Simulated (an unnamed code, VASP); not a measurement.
# CoSi: VASP beside the unnamed code, part 2 of 3

Wanted: the spread between two codes on one cell, functional and k mesh. Of the first pair: The cell is taken from a series of runs on this material, whose earlier steps may have relaxed, scaled, displaced or heated it; both programs get it as it stands.

VASP 6.6.1 and the unnamed code.

So far: Starting point; the unnamed code: relaxation of cell and atoms, PBEsol.

**3. VASP: relaxation of cell and atoms, PBEsol**

Level of this step: PBEsol, no spin polarisation; plane waves and PAW (Si, Co) (VASP).

The same cell, functional, mesh and smearing now go to VASP, with its own data sets.

Lines of VASP's logs that name or quote its potential files are left out.

The input, INCAR:

```
SYSTEM = CoSi
PREC = Accurate
ENCUT = 600
EDIFF = 1E-07
NELM = 120
ISMEAR = 1
SIGMA = 0.2
LREAL = .FALSE.
ALGO = Normal
GGA = PS
NBANDS = 34
LASPH = .TRUE.
LORBIT = 11
LWAVE = .FALSE.
LCHARG = .FALSE.
ISIF = 3
IBRION = 2
NSW = 80
EDIFFG = -0.005
GGA_COMPAT = .FALSE.
NELMIN = 4
KPAR = 2
```

The input, POSCAR:

```
CoSi
1.0
    4.3859410000      0.0000000000      0.0000000000
    0.0000000000      4.3859410000      0.0000000000
    0.0000000000      0.0000000000      4.3859410000
Si Co
4 4
Direct
    0.8433285468      0.8433285468      0.8433285468
    0.6566714532      0.1566714532      0.3433285468
    0.3433285468      0.6566714532      0.1566714532
    0.1566714532      0.3433285468      0.6566714532
    0.1456444581      0.1456444581      0.1456444581
    0.3543555419      0.8543555419      0.6456444581
    0.6456444581      0.3543555419      0.8543555419
    0.8543555419      0.6456444581      0.3543555419
```

The input, KPOINTS:

```
Automatic mesh
0
Gamma
8 8 8
0 0 0
```

Potentials, in the order of the species: Si and Co (PBE family, release 64).

The run is started by

```sh
$ mpirun -np 2 vasp_std
```

Numbers of over 12 decimals in the logs are rounded to 6 here.

The program printed:

```text
[banner, memory and clock lines left out]
running    2 mpi-ranks, on    1 nodes
 distrk:  each k-point on    1 cores,    2 groups
 distr:  one band on    1 cores,    1 groups

 POSCAR found type information on POSCAR SiCo
 POSCAR found :  2 types and       8 ions
|                                                                             |
|               ----> ADVICE to this user running VASP <----                  |
|                                                                             |
|     You enforced a specific xc type in the INCAR file but a different       |
|     [... a line on the potential file left out ...]
|     I HOPE YOU KNOW WHAT YOU ARE DOING!                                     |
|                                                                             |

 LDA part: xc-table for (Slater+PW92), standard interpolation
 POSCAR, INCAR and KPOINTS ok, starting setup
 FFT: planning ... GRIDC
 FFT: planning ... GRID_SOFT
 FFT: planning ... GRID
 WAVECAR not read
 entering main loop
       N       E                     dE             d eps       ncg     rms          rms(c)
DAV:   1     0.374237740289E+03    0.37424E+03   -0.24452E+04  3060   0.197E+03
DAV:   2    -0.336225979903E+02   -0.40786E+03   -0.39260E+03  3060   0.402E+02
DAV:   3    -0.649488227472E+02   -0.31326E+02   -0.30104E+02  3288   0.135E+02
DAV:   4    -0.664315688456E+02   -0.14827E+01   -0.14652E+01  4104   0.258E+01
DAV:   5    -0.664845434161E+02   -0.52975E-01   -0.52852E-01  4080   0.469E+00    0.299E+01
DAV:   6    -0.721738138172E+02   -0.56893E+01   -0.14699E+02  4264   0.148E+02    0.274E+01
DAV:   7    -0.597284998150E+02    0.12445E+02   -0.58015E+01  3668   0.106E+02    0.812E+00
DAV:   8    -0.599384811824E+02   -0.20998E+00   -0.50155E+00  3466   0.127E+01    0.312E+00
DAV:   9    -0.598247891886E+02    0.11369E+00   -0.32951E-01  4568   0.684E+00    0.108E+00
DAV:  10    -0.598189727598E+02    0.58164E-02   -0.21308E-02  4212   0.995E-01    0.344E-01
DAV:  11    -0.598174916262E+02    0.14811E-02   -0.29556E-03  5136   0.564E-01    0.110E-01
DAV:  12    -0.598174395628E+02    0.52063E-04   -0.25646E-04  3980   0.159E-01    0.369E-02
DAV:  13    -0.598174393225E+02    0.24038E-06   -0.74577E-05  4886   0.570E-02    0.344E-02
DAV:  14    -0.598174350008E+02    0.43217E-05   -0.12969E-05  4374   0.325E-02    0.791E-03
DAV:  15    -0.598174349422E+02    0.58630E-07   -0.22350E-06  4892   0.116E-02    0.820E-04
DAV:  16    -0.598174349773E+02   -0.35104E-07   -0.95451E-08  1806   0.316E-03
   1 F= -.59817435E+02 E0= -.59823253E+02  d E =-.598174E+02
[...]
2 F= -.59817444E+02 E0= -.59823268E+02  d E =-.876415E-05
[...]
3 F= -.59817448E+02 E0= -.59823270E+02  d E =-.130177E-04
[...]
4 F= -.59817448E+02 E0= -.59823270E+02  d E =-.128306E-04
 curvature:  -0.30 expect dE=-0.498E-05 dE for cont linesearch -0.703E-08
 trial: gam= 0.41320 g(F)=  0.755E-05 g(S)=  0.904E-05 ort =-0.999E-06 (trialstep = 0.942E+00)
 search vector abs. value=  0.230E-04
 bond charge predicted
       N       E                     dE             d eps       ncg     rms          rms(c)
DAV:   1    -0.598174640522E+02   -0.16246E-04   -0.35506E-03  3108   0.334E-01    0.302E-02
DAV:   2    -0.598174754855E+02   -0.11433E-04   -0.23715E-04  4670   0.179E-01    0.304E-02
DAV:   3    -0.598174593643E+02    0.16121E-04   -0.85450E-05  4092   0.122E-01    0.837E-03
DAV:   4    -0.598174586260E+02    0.73828E-06   -0.35965E-06  4138   0.199E-02    0.218E-03
DAV:   5    -0.598174586059E+02    0.20122E-07   -0.13861E-07  1950   0.305E-03
   5 F= -.59817459E+02 E0= -.59823279E+02  d E =-.107980E-04
 trial-energy change:   -0.000011  1 .order   -0.000010   -0.000015   -0.000005
 step:   1.2047(harm=  1.3626)  dis= 0.00034  next Energy=   -59.817459 (dE=-0.115E-04)
 reached required accuracy - stopping structural energy minimisation
```

From OUTCAR (step 3):

```text
ion  position               nearest neighbor table
   1  0.843  0.843  0.843-   5 2.30   6 2.31   7 2.31   8 2.31   6 2.40   7 2.40   8 2.40   3 2.71
                             4 2.71   2 2.71   2 2.71   4 2.71   3 2.71
   2  0.657  0.157  0.343-   6 2.30   5 2.31   7 2.31   8 2.31   8 2.40   5 2.40   7 2.40   1 2.71
                             1 2.71   3 2.71   3 2.71   4 2.71   4 2.71
   3  0.343  0.657  0.157-   7 2.30   6 2.31   5 2.31   8 2.31   8 2.40   5 2.40   6 2.40   1 2.71
                             4 2.71   2 2.71   2 2.71   4 2.71   1 2.71
   4  0.157  0.343  0.657-   8 2.30   6 2.31   7 2.31   5 2.31   6 2.40   7 2.40   5 2.40   1 2.71
                             3 2.71   2 2.71   1 2.71   2 2.71   3 2.71
   5  0.146  0.146  0.146-   1 2.30   2 2.31   3 2.31   4 2.31   2 2.40   3 2.40   4 2.40   6 2.70
                             7 2.70   8 2.70   6 2.70   8 2.70   7 2.70
   6  0.354  0.854  0.646-   2 2.30   1 2.31   3 2.31   4 2.31   4 2.40   1 2.40   3 2.40   8 2.70
                             5 2.70   5 2.70   7 2.70   7 2.70   8 2.70
   7  0.646  0.354  0.854-   3 2.30   2 2.31   1 2.31   4 2.31   4 2.40   1 2.40   2 2.40   8 2.70
                             5 2.70   8 2.70   6 2.70   6 2.70   5 2.70
   8  0.854  0.646  0.354-   4 2.30   2 2.31   3 2.31   1 2.31   2 2.40   3 2.40   1 2.40   7 2.70
                             5 2.70   7 2.70   5 2.70   6 2.70   6 2.70

  LATTYP: Found a simple cubic cell.
 ALAT       =     4.3859410000

 Subroutine GETGRP returns: Found 12 space group operations
 (whereof  3 operations were pure point group operations)

The static configuration has the point symmetry C_3 .
 The point group associated with its full space group is T   .

 Found     45 irreducible k-points:

   k-points           NKPTS =     45   k-points in BZ     NKDIM =     45   number of bands    NBANDS=     34

   dimension x,y,z NGX =    36 NGY =   36 NGZ =   36
   dimension x,y,z NGXF=    72 NGYF=   72 NGZF=   72

   ENCUT  =  600.0 eV  44.10 Ry    6.64 a.u.   8.76  8.76  8.76*2*pi/ulx,y,z

   NELECT =      52.0000    total number of electrons

 k-points in reciprocal lattice and weights: Automatic mesh
   0.00000000  0.00000000  0.00000000       0.002
   0.12500000  0.00000000  0.00000000       0.012
   0.25000000  0.00000000  0.00000000       0.012
   0.37500000  0.00000000  0.00000000       0.012
   0.50000000  0.00000000  0.00000000       0.006
   0.12500000  0.12500000  0.00000000       0.023
   0.25000000  0.12500000  0.00000000       0.023
  -0.12500000  0.25000000  0.00000000       0.023
   0.37500000  0.12500000  0.00000000       0.023
[...]
0.50000000  0.50000000  0.37500000       0.012
   0.50000000  0.50000000  0.50000000       0.002

 average (electrostatic) potential at core
       1 -76.9087       2 -76.9087       3 -76.9087       4 -76.9087       5 -75.7308
       6 -75.7308       7 -75.7308       8 -75.7308

 E-fermi :  12.4535

 k-point     1 :       0.0000    0.0000    0.0000
  band No.  band energies     occupation
    ...
     23      11.6555      2.00000
     24      11.6555      2.00000
     25      12.4611      0.93593
     26      12.4611      0.93593
     27      12.4611      0.93593
     28      15.1178     -0.00000
     29      15.1178     -0.00000
     30      15.1178     -0.00000
     31      15.4752     -0.00000
     32      15.4752     -0.00000
    ...

 k-point     2 :       0.1250    0.0000    0.0000
  band No.  band energies     occupation
    ...
     22      11.6259      2.00000
     23      11.6608      2.00000
     24      11.6895      2.00000
     25      12.2688      2.03062
     26      12.4120      1.34330
     27      12.7702     -0.04769
     28      14.6109     -0.00000
     29      14.7335     -0.00000
     30      15.0125     -0.00000
     31      15.1340     -0.00000
    ...

 k-point     3 :       0.2500    0.0000    0.0000
  band No.  band energies     occupation
    ...
     22      11.5453      2.00000
     23      11.6809      2.00000
     24      11.7792      2.00002
     25      12.1408      2.04950
     26      12.2731      2.02364
     27      13.2290     -0.00000
     28      14.2341     -0.00000
     29      14.2601     -0.00000
     30      14.4875     -0.00000
     31      15.0046     -0.00000
    ...

  Total       -0.0055760     -0.0055760     -0.0055760      0.0000000     -0.0000000     -0.0000000
  in kB       -0.1058563     -0.1058563     -0.1058563      0.0000000     -0.0000000     -0.0000000
  external PRESSURE =      -0.1058563 kB  Pullay stress =       0.0000000 kB

  energy-cutoff  :      600.00
  volume of cell :       84.40
      direct lattice vectors                 reciprocal lattice vectors
     4.386375239 -0.000000000  0.000000000     0.227978672  0.000000000  0.000000000
    -0.000000000  4.386375239  0.000000000     0.000000000  0.227978672  0.000000000
     0.000000000 -0.000000000  4.386375239    -0.000000000 -0.000000000  0.227978672

 POSITION                                       TOTAL-FORCE (eV/Angst)
 -----------------------------------------------------------------------------------
      3.69902      3.69902      3.69902         0.000417      0.000417      0.000417
      2.88054      0.68735      1.50583        -0.000417     -0.000417      0.000417
      1.50583      2.88054      0.68735         0.000417     -0.000417     -0.000417
      0.68735      1.50583      2.88054        -0.000417      0.000417     -0.000417
      0.63932      0.63932      0.63932         0.001334      0.001334      0.001334
      1.55387      3.74705      2.83251        -0.001334     -0.001334      0.001334
      2.83251      1.55387      3.74705         0.001334     -0.001334     -0.001334
      3.74705      2.83251      1.55387        -0.001334      0.001334     -0.001334
 -----------------------------------------------------------------------------------
    total drift:                                0.000000      0.000000      0.000000

  FREE ENERGIE OF THE ION-ELECTRON SYSTEM (eV)
  ---------------------------------------------------
  free  energy   TOTEN  =       -59.8174586059 eV

  energy  without entropy=      -59.8349207968  energy(sigma->0) =      -59.82327934

 reached required accuracy - stopping structural energy minimisation

 total charge
# of ion       s       p       d       tot
------------------------------------------
    1        0.725   0.903   0.000   1.627
    2        0.725   0.903   0.000   1.627
    3        0.725   0.903   0.000   1.627
    4        0.725   0.903   0.000   1.627
    5        0.452   0.652   7.599   8.703
    6        0.452   0.652   7.599   8.703
    7        0.452   0.652   7.599   8.703
    8        0.452   0.652   7.599   8.703
--------------------------------------------------
tot          4.706   6.219  30.395  41.320

[... 3 further parts left out ...]
```

CONTCAR:

```
CoSi
   1.00000000000000
     4.3863752393640496   -0.0000000000000000    0.0000000000000000
    -0.0000000000000000    4.3863752393640496    0.0000000000000000
     0.0000000000000000   -0.0000000000000000    4.3863752393640496
  Si              Co
     4     4
Direct
     0.8432982450467554    0.8432982450467554    0.8432982450467554
     0.6567017549532446    0.1567017549532446    0.3432982450467554
     0.3432982450467554    0.6567017549532446    0.1567017549532446
     0.1567017549532446    0.3432982450467554    0.6567017549532446
     0.1457516541910961    0.1457516541910961    0.1457516541910961
     0.3542483458089040    0.8542483458089039    0.6457516541910961
     0.6457516541910961    0.3542483458089040    0.8542483458089039
     0.8542483458089039    0.6457516541910961    0.3542483458089040
```

This run has no spin polarisation, so a moment on Co, if there is one, isn't seen.

**4. Side by side**

Known differences besides the potentials themselves: the data sets hold 84 valence electrons in the unnamed code (on its PAW soft_1 files) and 52 in VASP; the cutoff is 420 eV in the unnamed code and 600 eV in VASP; the unnamed code makes its cores anew for this functional, VASP keeps those of its PBE data sets; the unnamed code adds a Pulay correction to the stress that steers its cell, VASP none. Total energies have different zeros and are not compared.

Compared:

| quantity | unnamed code | VASP | difference |
| --- | --- | --- | --- |
| volume (Å³) | 84.36 | 84.40 | -0.04 % |
| edge a after relaxation, in the typed setting (Å) | 4.386 | 4.386 | -0.01 % |

**5. The unnamed code: relaxation, PBEsol**

This run makes the geometry at which the two programs are then compared.

The structure compared here is the end of the unnamed-code relaxation.

The input, input.yaml:

```yaml
crystal:
  lattice:
    - [4.2980428898, 0.0, 0.0]
    - [0.0, 4.2980428898, 0.0]
    - [0.0, 0.0, 4.4215547672]
  atoms:
    - { symbol: Si, position: [0.843905563, 0.8434851817, 0.842938928] }
    - { symbol: Si, position: [0.656094437, 0.1565148183, 0.342938928] }
    - { symbol: Si, position: [0.343905563, 0.6565148183, 0.157061072] }
    - { symbol: Si, position: [0.156094437, 0.3434851817, 0.657061072] }
    - { symbol: Co, position: [0.146147365, 0.1460562407, 0.1457499512] }
    - { symbol: Co, position: [0.353852635, 0.8539437593, 0.6457499512] }
    - { symbol: Co, position: [0.646147365, 0.3539437593, 0.8542500488] }
    - { symbol: Co, position: [0.853852635, 0.6460562407, 0.3542500488] }
kpoints:
  mp_grid: { grid: [8, 8, 8] }
hamiltonian:
  xc: pbesol
  pseudopotentials: { kind: paw, paw: { folder: soft_1 }, xc_functional: pbe }
scf:
  occupations: { method: methfessel_paxton, width: 0.2 }
output:
  forces: true
  stress: true
  eigenvalues: true
relax:
  adjacent_minimum: "off"
  f_tol: 0.001
  max_steps: 60
  cell: { stress_tol: 0.01, fix: [a, b, gamma] }
```

The run is started by

```sh
$ dft run input.yaml --threads 4 --pin off --max-ram 16384MiB --backend cpu --events-out ev --progress --plain --runs-dir out
```

The program printed:

```text
[...]
Crystal: 8 atoms, lattice volume = 81.680 Å³
Basis set: ecut = 420 eV, 1607 PW (Γ), exchange–correlation on 60×60×60 points (8 copies of the dense FFT grid, shifted against one another)
Bands: 51, of which v1, the nominal top of the filled ones, is band 42 counted from 1 (41 counted from 0)
Symmetry: 4 space group operations
[...]
k-points: 125 of 512 (time reversal used)
[...]
atoms:
    - { symbol: Si, position: [0.844627, 0.843652, 0.842645] }
    - { symbol: Si, position: [0.655373, 0.156348, 0.342645] }
    - { symbol: Si, position: [0.344627, 0.656348, 0.157355] }
    - { symbol: Si, position: [0.155373, 0.343652, 0.657355] }
    - { symbol: Co, position: [0.146386, 0.146374, 0.145651] }
    - { symbol: Co, position: [0.353614, 0.853626, 0.645651] }
    - { symbol: Co, position: [0.646386, 0.353626, 0.854349] }
    - { symbol: Co, position: [0.853614, 0.646374, 0.354349] }
[key lines of the parts left out:]
SCF converged after 6 iterations
Free energy (F): -22863.681356 eV
Fermi energy:    17.632632 eV
P = ⅓ Tr σ = 6.3987 GPa (63.987 kbar)
```

Elapsed: 72 s, on 4 threads of Arm Neoverse V1, shared host; peak memory 0.68 GiB.

**6. VASP: single point, PBEsol, pair 2**

The same cell, functional, mesh and smearing now go to VASP, with its own data sets.

The input, INCAR:

```
SYSTEM = CoSi
PREC = Accurate
ENCUT = 600
EDIFF = 1E-06
NELM = 120
ISMEAR = 1
SIGMA = 0.2
LREAL = .FALSE.
ALGO = Normal
GGA = PS
NBANDS = 34
LASPH = .TRUE.
LORBIT = 11
LWAVE = .FALSE.
LCHARG = .FALSE.
ISIF = 2
GGA_COMPAT = .FALSE.
KPAR = 2
```

The input, POSCAR:

```
CoSi
1.0
    4.2980428898      0.0000000000      0.0000000000
    0.0000000000      4.2980428898      0.0000000000
    0.0000000000      0.0000000000      4.4604549752
Si Co
4 4
Direct
    0.8446273808      0.8436520285      0.8426450206
    0.6553726192      0.1563479715      0.3426450206
    0.3446273808      0.6563479715      0.1573549794
    0.1553726192      0.3436520285      0.6573549794
    0.1463858481      0.1463739720      0.1456505328
    0.3536141519      0.8536260280      0.6456505328
    0.6463858481      0.3536260280      0.8543494672
    0.8536141519      0.6463739720      0.3543494672
```

KPOINTS is that of step 3.

The structure was displaced a little from the last result, to break its symmetry.

The run is started by

```sh
$ mpirun -np 2 vasp_std
```

The program printed:

```text
[banner, memory and clock lines left out]
running    2 mpi-ranks, on    1 nodes
[...]
[... a notice as in an earlier step ...]

 LDA part: xc-table for (Slater+PW92), standard interpolation
 POSCAR, INCAR and KPOINTS ok, starting setup
[...]
entering main loop
       N       E                     dE             d eps       ncg     rms          rms(c)
DAV:   1     0.379282640474E+03    0.37928E+03   -0.24537E+04  8500   0.199E+03
DAV:   2    -0.326084909844E+02   -0.41189E+03   -0.39653E+03  8500   0.405E+02
DAV:   3    -0.648853873294E+02   -0.32277E+02   -0.31010E+02  9162   0.137E+02
DAV:   4    -0.663411916996E+02   -0.14558E+01   -0.14385E+01 11198   0.261E+01
[...]
DAV:  13    -0.597171205220E+02   -0.34041E-06   -0.77193E-05 13474   0.539E-02    0.385E-02
DAV:  14    -0.597171158279E+02    0.46941E-05   -0.11197E-05 10826   0.316E-02    0.124E-02
DAV:  15    -0.597171152794E+02    0.54847E-06   -0.24879E-06  5168   0.149E-02
   1 F= -.59717115E+02 E0= -.59722696E+02  d E =0.167433E-01
```

Parts of OUTCAR (step 6):

```text
  Total        4.9785310      5.0547618      0.0384877      0.0000000      0.0000000      0.0000000
  in kB       96.8035203     98.2857652      0.7483617      0.0000000      0.0000000      0.0000000
  external PRESSURE =      65.2792157 kB  Pullay stress =       0.0000000 kB

 POSITION                                       TOTAL-FORCE (eV/Angst)
 -----------------------------------------------------------------------------------
      3.63024      3.62605      3.75858         0.000929      0.001909      0.003265
      2.81682      0.67199      1.52835        -0.000929     -0.001909      0.003265
      1.48122      2.82101      0.70187         0.000929     -0.001909     -0.003265
      0.66780      1.47703      2.93210        -0.000929      0.001909     -0.003265
      0.62917      0.62912      0.64967         0.002515      0.008086      0.004114
      1.51985      3.66892      2.87990        -0.002515     -0.008086      0.004114
      2.77819      1.51990      3.81079         0.002515     -0.008086     -0.004114
      3.66887      2.77814      1.58056        -0.002515      0.008086     -0.004114
 -----------------------------------------------------------------------------------
    total drift:                               -0.000000     -0.000000      0.000000

  FREE ENERGIE OF THE ION-ELECTRON SYSTEM (eV)
  ---------------------------------------------------
  free  energy   TOTEN  =       -59.7171152794 eV

  energy  without entropy=      -59.7338585805  energy(sigma->0) =      -59.72269638

[... 3 further parts left out ...]
[key lines of the parts left out:]
E-fermi :  12.8305
```

The run ends at a pressure of 6.53 GPa, with forces up to 0.0094 eV/Å.

**7. Side by side**

What differs besides the data sets and the points named for the pairs above, as far as they apply: the data sets hold 84 valence electrons in the unnamed code (on its PAW soft_1 files) and 52 in VASP; the unnamed code's pressure holds a Pulay correction, VASP's none. Total energies have different zeros and are not compared.

Compared:

| quantity | unnamed code | VASP | difference |
| --- | --- | --- | --- |
| pressure (GPa) | 6.40 | 6.53 | -0.13 |

The largest component of a force difference here is 9 meV/Å.

(Part 2 of 3 ends here.)

[Lines on the potential files, build, host, timing and source positions are cut from VASP's logs without a mark.]

[Logs are printed without paths, hosts, clocks, repeated set-up lines and the standing remarks that a program may print on its own settings, such as how far it seeks lower states.]

[Hosts, paths, dates, database ids (printed as entryN), source tags and the programs' standing remarks are cut or masked in the printed files.]

[VASP runs that did not converge can be left out without a line of their own.]
